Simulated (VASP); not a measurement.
# BaGaGeH (P3m1) in VASP: single point with PBEsol+D4

Aim: the single point of BaGaGeH with PBEsol+D4.

All numbers are computed with VASP 6.6.1; they aren't measurements. Logs are shortened: lines on timing, memory, paths and dates and some standing lists are left out, and cuts for length are marked.

## 1. The cell of the first run

It takes space group P3m1 (No. 156, trigonal). Conventional cell: a = 4.281 Å, b = 4.281 Å, c = 5.003 Å, α = 90.00°, β = 90.00°, γ = 120.00°. Within 3.4 Å of Ba (site symmetry 3m) lie 3 H at 2.53 Å and 3 Ge at 3.34 Å and 3 Ga at 3.36 Å. Within 2.3 Å of Ga (site symmetry 3m) lie 1 H at 1.73 Å. Ge (site symmetry 3m) has 3 Ga at 2.52 Å and 3 H at 3.32 Å and 3 Ba at 3.34 Å within 3.4 Å. Within 2.3 Å of H (site symmetry 3m) lie 1 Ga at 1.73 Å.

## 2. Single point, PBEsol+D4 (strain zz of -0.005, then relaxed in part)

Contents of INCAR:

```
PREC = Accurate
ENCUT = 520
EDIFF = 1E-6
ISMEAR = 0
SIGMA = 0.01
LREAL = False
LASPH = True
NELM = 100
ALGO = Normal
ISIF = 2
LWAVE = False
LCHARG = False
GGA = PS
IVDW = 13
NBANDS = 27
```

Contents of KPOINTS:

```
regular mesh
0
Gamma
  9 9 6
```

Contents of POSCAR:

```
BaGaGeH
1.0
    4.2811354224      0.0000000000      0.0000000000
   -2.1405677112      3.7075720328      0.0000000000
    0.0000000000      0.0000000000      5.0025679502
Ba Ga Ge H
1 1 1 1
Direct
    0.0000000000      0.0000000000     -0.0065805955
    0.6666666667      0.3333333333      0.5394420538
    0.3333333333      0.6666666667      0.4414475988
    0.6666666667      0.3333333333      0.8855909429
```

Potentials or basis: VASP PAW PBE potentials, release 64 (Ba_sv, Ga_d, Ge_d, H).

The run is started by

```
cat potpaw_PBE.64/Ba_sv/POTCAR potpaw_PBE.64/Ga_d/POTCAR potpaw_PBE.64/Ge_d/POTCAR potpaw_PBE.64/H/POTCAR > POTCAR
mpirun -np 1 vasp_std > vasp.out
```

OUTCAR:

```text
PREC = Accurate
   ENCUT = 520
   EDIFF = 1E-6
   ISMEAR = 0
   LREAL = False
   LASPH = True
   NELM = 100
   ISIF = 2
   GGA = PS
   IVDW = 13

 ion  position               nearest neighbor table
   1  0.000  0.000  0.993-   4 2.53   4 2.53   4 2.53   3 3.34   3 3.34   3 3.34   2 3.36   2 3.36
                             2 3.36   2 3.68   2 3.68   2 3.68   3 3.71   3 3.71   3 3.71
   2  0.667  0.333  0.539-   4 1.73   3 2.52   3 2.52   3 2.52   1 3.36   1 3.36   1 3.36   1 3.68
                             1 3.68   1 3.68
   3  0.333  0.667  0.441-   2 2.52   2 2.52   2 2.52   1 3.34   1 3.34   1 3.34   1 3.71   1 3.71
                             1 3.71
   4  0.667  0.333  0.886-   2 1.73   1 2.53   1 2.53   1 2.53

  LATTYP: Found a hexagonal cell.
 ALAT       =     4.2811354224
 C/A-ratio  =     1.1685142974

  Lattice vectors:

 A1 = (   4.2811354224,   0.0000000000,   0.0000000000)
 A2 = (  -2.1405677112,   3.7075720328,   0.0000000000)
 A3 = (   0.0000000000,   0.0000000000,   5.0025679502)

Analysis of symmetry for initial positions (statically):
=====================================================================
 Subroutine PRICEL returns:
 Original cell was already a primitive cell.

 Routine SETGRP: Setting up the symmetry group for a
 hexagonal supercell.

 Subroutine GETGRP returns: Found  6 space group operations
 (whereof  6 operations were pure point group operations)
 out of a pool of 24 trial point group operations.

The static configuration has the point symmetry C_3v.

Analysis of symmetry for dynamics (positions and initial velocities):
=====================================================================
 Subroutine PRICEL returns:
 Original cell was already a primitive cell.

 Routine SETGRP: Setting up the symmetry group for a
 hexagonal supercell.

 Subroutine GETGRP returns: Found  6 space group operations
 (whereof  6 operations were pure point group operations)
 out of a pool of 24 trial point group operations.

The dynamic configuration has the point symmetry C_3v.

 Subroutine INISYM returns: Found  6 space group operations
 (whereof  6 operations are pure point group operations),
 and found     1 'primitive' translations

----------------------------------------------------------------------------------------

                                     Primitive cell

  volume of cell :      79.4038

  direct lattice vectors                    reciprocal lattice vectors
     4.281135422  0.000000000  0.000000000     0.233582894  0.134859147  0.000000000
    -2.140567711  3.707572033  0.000000000     0.000000000  0.269718293  0.000000000
     0.000000000  0.000000000  5.002567950     0.000000000  0.000000000  0.199897335

  length of vectors
     4.281135422  4.281135422  5.002567950     0.269718293  0.269718293  0.199897335

  position of ions in fractional coordinates (direct lattice)
     0.000000000  0.000000000  0.993419405
     0.666666667  0.333333333  0.539442054
     0.333333333  0.666666667  0.441447599
     0.666666667  0.333333333  0.885590943

  ion indices of the primitive-cell ions
   primitive index   ion index
                 1           1
                 2           2
                 3           3
                 4           4

----------------------------------------------------------------------------------------

 KPOINTS: regular mesh

Automatic generation of k-mesh.
 Grid dimensions read from file:
 generate k-points for:    9    9    6

 Generating k-lattice:

  Cartesian coordinates                     Fractional coordinates (reciprocal lattice)
     0.025953655  0.014984350  0.000000000     0.111111111  0.000000000  0.000000000
     0.000000000  0.029968699  0.000000000     0.000000000  0.111111111  0.000000000
     0.000000000  0.000000000  0.033316222     0.000000000  0.000000000  0.166666667

  Length of vectors
     0.029968699  0.029968699  0.033316222

  Shift w.r.t. Gamma in fractional coordinates (k-lattice)
     0.000000000  0.000000000  0.000000000

 Subroutine IBZKPT returns following result:
 ===========================================

 Found     62 irreducible k-points:

 Following reciprocal coordinates:
            Coordinates               Weight
  0.000000  0.000000  0.000000      1.000000
  0.111111  0.000000  0.000000      6.000000
  0.222222  0.000000  0.000000      6.000000
  0.333333  0.000000  0.000000      6.000000
  0.444444  0.000000  0.000000      6.000000
  0.111111  0.111111  0.000000      6.000000
[... 16 lines left out ...]
  0.222222  0.111111  0.166667     12.000000
 -0.111111  0.333333  0.166667     12.000000
 [... further k-points ...]
   k-points           NKPTS =     62   k-points in BZ     NKDIM =     62   number of bands    NBANDS=     27
   number of dos      NEDOS =    301   number of ions     NIONS =      4
   total plane-waves  NPLWV =  40960
   dimension x,y,z NGX =    32 NGY =   32 NGZ =   40
   dimension x,y,z NGXF=    64 NGYF=   64 NGZF=   80
   ions per type =               1   1   1   1
   NGX,Y,Z   is equivalent  to a cutoff of  12.43, 12.43, 13.29 a.u.
   NGXF,Y,Z  is equivalent  to a cutoff of  24.85, 24.85, 26.59 a.u.
 SYSTEM =  unknown system
   PREC   = accura    normal or accurate (medium, high low for compatibility)
   ISTART =      0    job   : 0-new  1-cont  2-samecut
   ICHARG =      2    charge: 1-file 2-atom 10-const
   ISPIN  =      1    spin polarized calculation?
   LNONCOLLINEAR =      F non collinear calculations
   LSORBIT =      F    spin-orbit coupling
   LASPH  =      T    aspherical Exc in radial PAW
   ENCUT  =  520.0 eV  38.22 Ry    6.18 a.u.   7.96  7.96  9.30*2*pi/ulx,y,z
   NELM   =    100;   NELMIN=  2; NELMDL= -5     # of ELM steps
   EDIFF  = 0.1E-05   stopping-criterion for ELM
   LREAL  =      F    real-space projection
   EDIFFG = 0.1E-04   stopping-criterion for IOM
   NSW    =      0    number of steps for IOM
   IBRION =     -1    ionic relax: 0-MD 1-quasi-New 2-CG
   NFREE  =      0    steps in history (QN), initial steepest desc. (CG)
   ISIF   =      2    stress and relaxation
   ISYM   =      2    0-nonsym 1-usesym 2-fastsym
   POTIM  = 0.5000    time-step for ionic-motion
   TEBEG  =    0.0;   TEEND  =   0.0 temperature during run
   PSTRESS=    0.0 pullay stress
   NELECT =      38.0000    total number of electrons
   NUPDOWN=      -1.0000    fix difference up-down
   EMIN   =  10.00;   EMAX   =-10.00  energy-range for DOS
   EFERMI =   0.00;   METHOD = LEGACY
   ISMEAR =     0;   SIGMA  =   0.01  broadening in eV -4-tet -1-fermi 0-gaus
   EFERMI_NEDOS =   21; number of points for ismear=-14 and -15
   IALGO  =     38    algorithm
   IMIX   =      4    mixing-type and parameters
     AMIX     =   0.40;   BMIX     =  1.00
     AMIX_MAG =   1.60;   BMIX_MAG =  1.00
  volume/ion in A,a.u.               =      19.85       133.96
  Fermi-wavevector in a.u.,A,eV,Ry     =   1.280527  2.419846 22.310156  1.639750
  Thomas-Fermi vector in A             =   2.412950
   LORBIT       =      0    0 simple, 1 ext, 2 COOP (PROOUT), +10 PAW based schemes
   GGA     = PS    functional components
   LHFCALC =     F    Hartree Fock is set to
   AEXX    =    0.0000 exact exchange contribution
   IVDW    =    13    specifies the selected vdW correction
   LEPSILON=     F    determine dielectric tensor
   LRPA    =     F    only Hartree local field effects (RPA)
 non-spin polarized calculation
 Gauss-broadening in eV      SIGMA  =   0.01
  energy-cutoff  :      520.00
  volume of cell :       79.40
 maximum number of plane-waves:      2172
   NGX = 15   NGY = 15   NGZ = 19

 number of electron      38.0000002 magnetization

 Free energy of the ion-electron system (eV)
  ---------------------------------------------------
  ext. energy  EPLUGINS =         0.00000000
  ---------------------------------------------------
  free energy    TOTEN  =       -15.83390659 eV

  energy without entropy =      -15.83390659  energy(sigma->0) =      -15.83390659

 E-fermi :   4.1673     XC(G=0): -10.1844

 val. band max:        4.0110942654   @ k =   0.0000   0.0000   0.5000
 cond. band min:       4.2618820308   @ k =   0.0000   0.0000   0.5000
 fundamental gap:      0.2507877654
 Fermi energy:         4.1673037523

 k-point     1 :       0.0000    0.0000    0.0000
  band No.  band energies     occupation
      1     -23.3237      2.00000
      2     -19.7629      2.00000
      3     -19.7629      2.00000
      4     -19.7014      2.00000
      5     -19.7014      2.00000
      6     -19.6895      2.00000
[... 19 lines left out ...]
     26       8.4090      0.00000
     27       8.4090      0.00000

 k-point     2 :       0.1111    0.0000    0.0000
  band No.  band energies     occupation
      1     -23.3166      2.00000
      2     -19.7631      2.00000
      3     -19.7626      2.00000
      4     -19.7016      2.00000
      5     -19.7014      2.00000
      6     -19.6893      2.00000
[... 19 lines left out ...]
     26       9.0046      0.00000
     27       9.0550      0.00000

 k-point     3 :       0.2222    0.0000    0.0000
  band No.  band energies     occupation
      1     -23.2985      2.00000
      2     -19.7634      2.00000
      3     -19.7618      2.00000
      4     -19.7020      2.00000
      5     -19.7015      2.00000
      6     -19.6886      2.00000
[... 19 lines left out ...]
     26       9.8979      0.00000
     27      10.3934      0.00000

 k-point     4 :       0.3333    0.0000    0.0000
  band No.  band energies     occupation
      1     -23.2777      2.00000
      2     -19.7638      2.00000
      3     -19.7608      2.00000
      4     -19.7025      2.00000
      5     -19.7015      2.00000
      6     -19.6879      2.00000
[... 19 lines left out ...]
     26      11.1862      0.00000
     27      11.8323      0.00000
[... 516 lines left out ...]
      4     -19.7018      2.00000
      5     -19.7015      2.00000
      6     -19.6887      2.00000
[... 19 lines left out ...]
     26       9.1191      0.00000
     27      10.5422      0.00000

 k-point    23 :       0.2222    0.1111    0.1667
  band No.  band energies     occupation
      1     -23.2833      2.00000
      2     -19.7635      2.00000
      3     -19.7613      2.00000
      4     -19.7021      2.00000
      5     -19.7016      2.00000
      6     -19.6880      2.00000
[... 19 lines left out ...]
     26      10.3519      0.00000
     27      11.5796      0.00000

 k-point    24 :      -0.1111    0.3333    0.1667
  band No.  band energies     occupation
      1     -23.2833      2.00000
      2     -19.7635      2.00000
      3     -19.7613      2.00000
      4     -19.7021      2.00000
      5     -19.7016      2.00000
      6     -19.6880      2.00000
[... 19 lines left out ...]
     26       9.7077      0.00000
     27      11.1834      0.00000

 [... further k-points ...]

------------------------ aborting loop because EDIFF is reached ----------------------------------------

  DFT-D4 for vdW energy calculation

  Edisp (eV):   -0.61908

  FORCE on cell =-STRESS in cart. coord.  units (eV):
  Direction    XX          YY          ZZ          XY          YZ          ZX
  --------------------------------------------------------------------------------------
  -------------------------------------------------------------------------------------
  Total       0.34461     0.34461     0.39424     0.00000    -0.00000     0.00000
  in kB       6.95335     6.95335     7.95483     0.00000    -0.00000     0.00000
  external pressure =        7.29 kB  Pullay stress =        0.00 kB

 VOLUME and BASIS-vectors are now :
 -----------------------------------------------------------------------------
  energy-cutoff  :      520.00
  volume of cell :       79.40
      direct lattice vectors                 reciprocal lattice vectors
     4.281135422  0.000000000  0.000000000     0.233582894  0.134859147  0.000000000
    -2.140567711  3.707572033  0.000000000     0.000000000  0.269718293  0.000000000
     0.000000000  0.000000000  5.002567950     0.000000000  0.000000000  0.199897335

 POSITION                                       TOTAL-FORCE (eV/Angst)
 -----------------------------------------------------------------------------------
      0.00000      0.00000      4.96965        -0.000000      0.000000     -0.008255
      2.14057      1.23586      2.69860         0.000000     -0.000000     -0.011341
     -0.00000      2.47171      2.20837         0.000000      0.000000      0.044191
      2.14057      1.23586      4.43023        -0.000000      0.000000     -0.024595
 -----------------------------------------------------------------------------------
    total drift:                                0.000002     -0.000000      0.001854

  FREE ENERGIE OF THE ION-ELECTRON SYSTEM (eV)
  ---------------------------------------------------
  free  energy   TOTEN  =       -16.4529890131 eV

  energy  without entropy=      -16.4529890131  energy(sigma->0) =      -16.45298901
```

Run time: 1.8 min. Hardware: 1 thread of AMD EPYC 7R43 (Zen 3), shared host; peak memory 0.26 GiB.

Results:

```
Free energy                : -16.4530 eV
Pressure                   : 0.7 GPa
Largest force              : 0.044 eV/Å
Band gap on the k mesh     : 0.25 eV
Dispersion energy per atom : -0.155 eV
```

Forces in eV/Å, atoms in the order of the input:
```
Ba   0.000  0.000 -0.008
Ga   0.000  0.000 -0.011
Ge   0.000  0.000  0.044
H    0.000  0.000 -0.025
```

Stress tensor (GPa, compression positive):
```
0.70 0.00 0.00
0.00 0.70 0.00
0.00 0.00 0.80
```

Levels at points of the mesh, in eV from the valence-band top:
```csv
k point,band 16,band 17,band 18,band 19,band 20,band 21,band 22,band 23
"(0.00, 0.00, 0.00)",-4.46,-1.18,-0.77,-0.77,0.44,3.52,3.52,4.22
"(0.00, 0.00, 0.50)",-5.76,-0.20,-0.20,0.00,0.25,1.60,1.60,2.56
```

Caveat: the cell differs from its parent crystal (strain zz of -0.005, then relaxed in part); the PAW data sets were made with another functional, which shifts forces and pressure a little; spin-orbit coupling is left out, which moves the levels of the heavy elements; an odd mesh through Γ misses points on the zone boundary, where band edges can lie.
